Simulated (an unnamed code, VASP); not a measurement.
**WS2 (Tungstenite) in two plane-wave programs**

One calculation is typed for both programs; each brings its own data sets. How far apart do they land? The cell is taken from a series of runs on this material, whose earlier steps may have relaxed, scaled, displaced or heated it; both programs get it as it stands. Other levels of theory on this material are compared in a session of their own.

Method: plane waves, with VASP 6.6.1 beside it; r2SCAN with rVV10, in the unnamed code.

## 1. The starting structure

The structure is hexagonal, space group P6_3/mmc (No. 194). The conventional cell has a = 3.180 Å, b = 3.180 Å, c = 14.100 Å, α = 90.00°, β = 90.00°, γ = 120.00°. Nearest to W lie 6 S at 2.41 Å. Nearest to S lie 3 W at 2.41 Å. Farther neighbours and most contacts between anions are not listed.

Coordinates:

```cif
data_structure
_symmetry_space_group_name_H-M 'P 1'
_symmetry_Int_Tables_number 1
_cell_length_a 3.1800
_cell_length_b 3.1800
_cell_length_c 14.1000
_cell_angle_alpha 90.000
_cell_angle_beta 90.000
_cell_angle_gamma 120.000
_cell_volume 123.48
loop_
_atom_site_label
_atom_site_type_symbol
_atom_site_fract_x
_atom_site_fract_y
_atom_site_fract_z
_atom_site_occupancy
W1 W 0.33333 0.66667 0.19326 1
W2 W 0.66667 0.33333 0.69326 1
S3 S 0.33333 0.66667 0.58245 1
S4 S 0.66667 0.33333 0.08245 1
S5 S 0.33333 0.66667 0.80408 1
S6 S 0.66667 0.33333 0.30408 1
```

## 2. The unnamed code: single point, r2SCAN with rVV10

Unnamed-code runs on PAW files that the input asks for by source.

A single point takes one fixed geometry, so differences don't come from the geometry; what else differs is listed under the comparison.

Contents of input.yaml:

```yaml
crystal:
  lattice:
    - [3.18, 0.0, 0.0]
    - [-1.59, 2.753960784, 0.0]
    - [0.0, 0.0, 14.1]
  atoms:
    - { symbol: W, position: [0.3333333333, 0.6666666667, 0.1932624113] }
    - { symbol: W, position: [0.6666666667, 0.3333333333, 0.6932624113] }
    - { symbol: S, position: [0.3333333333, 0.6666666667, 0.5824468085] }
    - { symbol: S, position: [0.6666666667, 0.3333333333, 0.0824468085] }
    - { symbol: S, position: [0.3333333333, 0.6666666667, 0.8040780142] }
    - { symbol: S, position: [0.6666666667, 0.3333333333, 0.3040780142] }
kpoints:
  mp_grid: { grid: [12, 12, 2] }
hamiltonian:
  xc: r2scan
  pseudopotentials: { kind: paw, source: dft }
  dispersion: rvv10
scf:
  occupations: { method: fixed }
  n_extra_bands: 6
  convergence: { dr2_threshold: 1.0e-09 }
output:
  eigenvalues: true
  forces: true
  stress: true
```

Launch:

```sh
> dft run input.yaml --threads 16 --pin off --max-ram 73728MiB --backend cpu --events-out ev --progress --plain --runs-dir out
```

Numbers of over 12 decimals in the logs are rounded to 6 here.

Output:

```text
Warning: output.stress: scf.convergence.dr2_threshold = 1e-9 eV is looser than the 6e-10 eV advised for a printed stress (1e-10 eV for each atom of the cell: 6). What an SCF threshold leaves in a stress goes as its square root, and in the free energy as the threshold itself, and one threshold admits the most on a small cell: [figures from the program's tests cut] Set scf.convergence.dr2_threshold to 6e-10 eV or tighter. The threshold is an SCF's pass mark: one that does not reach it within its budget of iterations ends unconverged, or closes short of it on a stop that the run arms, and scf.convergence.dr2_threshold's page says what that costs each kind of run
scf.n_extra_bands = 6 over 40 filled bands (N_el = 80.0): the run solves 46 bands
Engine: dft, aarch64-unknown-linux-gnu
Pseudopotentials: kind: paw
Pseudopotential: W, paw, valence charge 28, recommended cutoff 950 eV (meta_gga), W.paw
Pseudopotential: S, paw, valence charge 6, recommended cutoff 510 eV (normal), S.paw
Functional definition: r2SCAN+rVV10
  parameter k0 = 0.174
  parameter k1 = 0.065
  parameter a1 = 4.9479
  exchange = r2scan_x(k0 = k0, k1 = k1, a1 = a1)
  correlation = r2scan_c + rvv10(11.95, 0.0093)
Crystal: 6 atoms, lattice volume = 123.482 Å³
Basis set: ecut = 950 eV, 8093 PW (Γ), exchange–correlation on 144×144×640 points (64 copies of the dense FFT grid, shifted against one another)
Bands: 46, of which v1, the nominal top of the filled ones, is band 40 counted from 1 (39 counted from 0)
Symmetry: 24 space group operations
Space group: P63/mmc (ITA 194), of the structure as read, at distance tolerance 5.0e-5 Å
k-points: 38 of 288
Non-local potential: W, projectors of the file, l = 0: 3, l = 1: 3, l = 2: 2, l = 3: 3
Non-local potential: S, projectors of the file, l = 0: 2, l = 1: 2, l = 2: 2
PAW form: soft (Blöchl's): semilocal exchange-correlation on the pseudo side does not see the compensation charge
rVV10 density: all electrons in the spheres
PAW frozen core: W, regenerated for the run's functional (the file was generated under x = pbe(κ = 0.804, μ = 0.219515), c = pbe(β = 0.066725))
PAW frozen core: S, regenerated for the run's functional (the file was generated under x = pbe(κ = 0.804, μ = 0.219515), c = pbe(β = 0.066725))
PAW one-centre angular grid: W, 974 points (default); XC on 224 Gauss nodes
PAW one-centre angular grid: S, 302 points (default); XC on 160 Gauss nodes
Initial density: superposition of atomic densities (chi_scale 0.1, normalization cell, long waves kept (reshape's long-wave potential 0.07 eV rms))
Initial wavefunctions: pseudopotential atomic-orbital guess
Functional: x = r2scan, c = r2scan + rvv10(b = 11.95, C = 0.0093); τ floored in thin density (d = 2e-4 eV/Å³)
SCF iter   1: F=—  HF=-39405.375845 eV  |F-HF|=—  |Δ(HF+E_count)|=         —  Δρ=3.79e-2  dr2=3.08e0  dr2_τ=2.08e-1  ethr=3.10e-3  ⟨swp⟩=5.7  Hψ=6574  notcnv=0  defer=105
preconditioner: auto → Resta (q_TF=auto, 2.538 Å⁻¹)  ε∞=3.0  [insulator: Δε(μ)=1.193 eV  Ē_g=18.913 eV  n_scr=40 (ndim 8)  ℏωp=26.7 eV  f_vac=0.171  ε∞_Penn≈3.0]
SCF iter   2: F=—  HF=-39405.100677 eV  |F-HF|=—  |Δ(HF+E_count)|=   2.75e-1  Δρ=2.33e-2  dr2=5.71e-1  dr2_τ=5.06e-2  ethr=3.10e-3  ⟨swp⟩=3.0  Hψ=2758  notcnv=0  defer=132
SCF iter   3: F=—  HF=-39405.087401 eV  |F-HF|=—  |Δ(HF+E_count)|=   1.33e-2  Δρ=1.08e-2  dr2=2.42e-1  dr2_τ=6.67e-2  ethr=7.14e-4  ⟨swp⟩=4.1  Hψ=3704  notcnv=0  defer=132
SCF iter   4: F=—  HF=-39405.070011 eV  |F-HF|=—  |Δ(HF+E_count)|=   1.74e-2  Δρ=3.17e-3  dr2=9.73e-3  dr2_τ=1.02e-3  ethr=3.03e-4  ⟨swp⟩=3.5  Hψ=2934  notcnv=0  defer=147
SCF iter   5: F=—  HF=-39405.072760 eV  |F-HF|=—  |Δ(HF+E_count)|=   2.75e-3  Δρ=8.00e-4  dr2=6.27e-4  dr2_τ=1.16e-4  ethr=1.22e-5  ⟨swp⟩=3.0  Hψ=3109  notcnv=0  defer=150
SCF iter   6: F=—  HF=-39405.072750 eV  |F-HF|=—  |Δ(HF+E_count)|=   9.85e-6  Δρ=2.19e-4  dr2=6.02e-5  dr2_τ=6.93e-6  ethr=7.84e-7  ⟨swp⟩=2.0  Hψ=3181  notcnv=0  defer=150
SCF iter   7: F=—  HF=-39405.072811 eV  |F-HF|=—  |Δ(HF+E_count)|=   6.06e-5  Δρ=5.38e-5  dr2=2.27e-6  dr2_τ=1.28e-6  ethr=7.53e-8  ⟨swp⟩=2.0  Hψ=2384  notcnv=0  defer=144
SCF iter   8: F=—  HF=-39405.072842 eV  |F-HF|=—  |Δ(HF+E_count)|=   3.16e-5  Δρ=1.12e-5  dr2=1.24e-7  dr2_τ=1.30e-8  ethr=2.83e-9  ⟨swp⟩=2.0  Hψ=2906  notcnv=0  defer=122
SCF iter   9: F=—  HF=-39405.072842 eV  |F-HF|=—  |Δ(HF+E_count)|=   1.32e-7  Δρ=2.25e-6  dr2=1.09e-8  dr2_τ=7.45e-10  ethr=1.55e-10  ⟨swp⟩=2.4  Hψ=3211  notcnv=0  defer=122
SCF iter  10: F=-39405.072842 eV  HF=-39405.072842 eV  |F-HF|=5.82e-11  |Δ(HF+E_count)|=   1.41e-9  Δρ=3.04e-7  dr2=1.05e-10  dr2_τ=7.53e-12  ethr=1.25e-12  ⟨swp⟩=16.1  Hψ=10907  notcnv=0
SCF 1 converged in 10 iterations: F = -39405.072842 eV  dr2 = 1.05e-10
  greatest PAW one-centre occupation: 0.999 electrons in one spin orbital (limit 2), on the W atom at site 1 (counted from 0), in its partial waves of l = 0
SCF converged after 10 iterations
Free energy (F): -39405.072842 eV
Harris-Foulkes:  -39405.072842 eV  (|F-HF|=5.82e-11)
Internal energy: -39405.072842 eV  (E = F + TS)
E sigma→0 (E₀):  -39405.072842 eV
Fermi energy:    10.223096 eV
--- Per-component energies (eV) ---
  E_band       = -991.361302
  E_kinetic    = 1973.143400
  E_local      = -31699.829548  (includes V_loc(G=0)·N_el)
  E_nonlocal   = 3544.931660
  E_hartree    = 12061.769226
  E_xc         = -820.019076
  E_vxc        = -1070.719011  (∫ρ·V_xc dr)
  E_paw        = -17577.722169  (= ΣΔE_a)
  E_vpaw       = 2071.480780  (= ΣTr[D̂ρ^β])
  E_aug_tail   = -0.000101  (compensation charges beyond the density's cutoff)
  E_vtau       = 66.092489  (kinetic-family band-sum trace: ∫τ·v_τ [+ j·A + Jᵃ·Aᵃ] dr)
  E_ewald      = -6885.879207
  E_core_change = -1.467027  (= ΣΔE_core)
  E_smearing   = -0.000000  (= −TS)
  E_closure    = 0.000000  (closes the sum)
  Σ components = -39405.072842   (vs F -39405.072842, Δ=0.00e0)
--- Forces (eV/Å), atoms counted from 1 ---
  atom   1  W     -0.00000000    -0.00000000    -0.00000000
  atom   2  W      0.00000000     0.00000000     0.00000000
  atom   3  S     -0.00000000     0.00000000    -0.00988029
  atom   4  S      0.00000000    -0.00000000    -0.00988029
  atom   5  S     -0.00000000     0.00000000     0.00988029
  atom   6  S      0.00000000    -0.00000000     0.00988029
  max |Σ_I F_I| component: 9.25e-18 eV/Å
--- Stress (GPa, compression-positive) ---
       -1.130126       0.000000      -0.000000
        0.000000      -1.130126       0.000000
       -0.000000       0.000000      -1.605812
  P = ⅓ Tr σ = -1.2887 GPa (-12.887 kbar)
--- Band table (eV; the first three rows and the last of 38) ---
  k-point 0: bands = [... 36 lower, 8.1583, 8.1583, 9.5960, 10.2231, 12.9996, 12.9996, 13.0014, 13.0014, ... 2 higher]
  k-point 1: bands = [... 36 lower, 8.1552, 8.1552, 9.9714, 9.9714, 13.0002, 13.0002, 13.0002, 13.0002, ... 2 higher]
  k-point 2: bands = [... 36 lower, 8.2517, 8.6034, 9.5775, 10.0962, 12.8145, 12.8995, 12.9415, 12.9646, ... 2 higher]
  k-point 37: bands = [... 36 lower, 7.4074, 7.4074, 9.8894, 9.8894, 11.8284, 11.8284, 13.4605, 13.4605, ... 2 higher]
```

The job ended after 7.6 s (16 threads of Arm Neoverse V2, shared host; peak memory 3 GiB).

The run ends at a pressure of -1.29 GPa, with forces up to 0.0099 eV/Å.

(Part 1 of 2 ends here.)

[Lines on the potential files, build, host, timing and source positions are cut from VASP's logs without a mark.]

[Logs are printed without paths, hosts, clocks, repeated set-up lines and the standing remarks that a program may print on its own settings, such as how far it seeks lower states.]

[Hosts, paths, dates, database ids (printed as entryN), source tags and the programs' standing remarks are cut or masked in the printed files.]

[VASP runs that did not converge can be left out without a line of their own.]
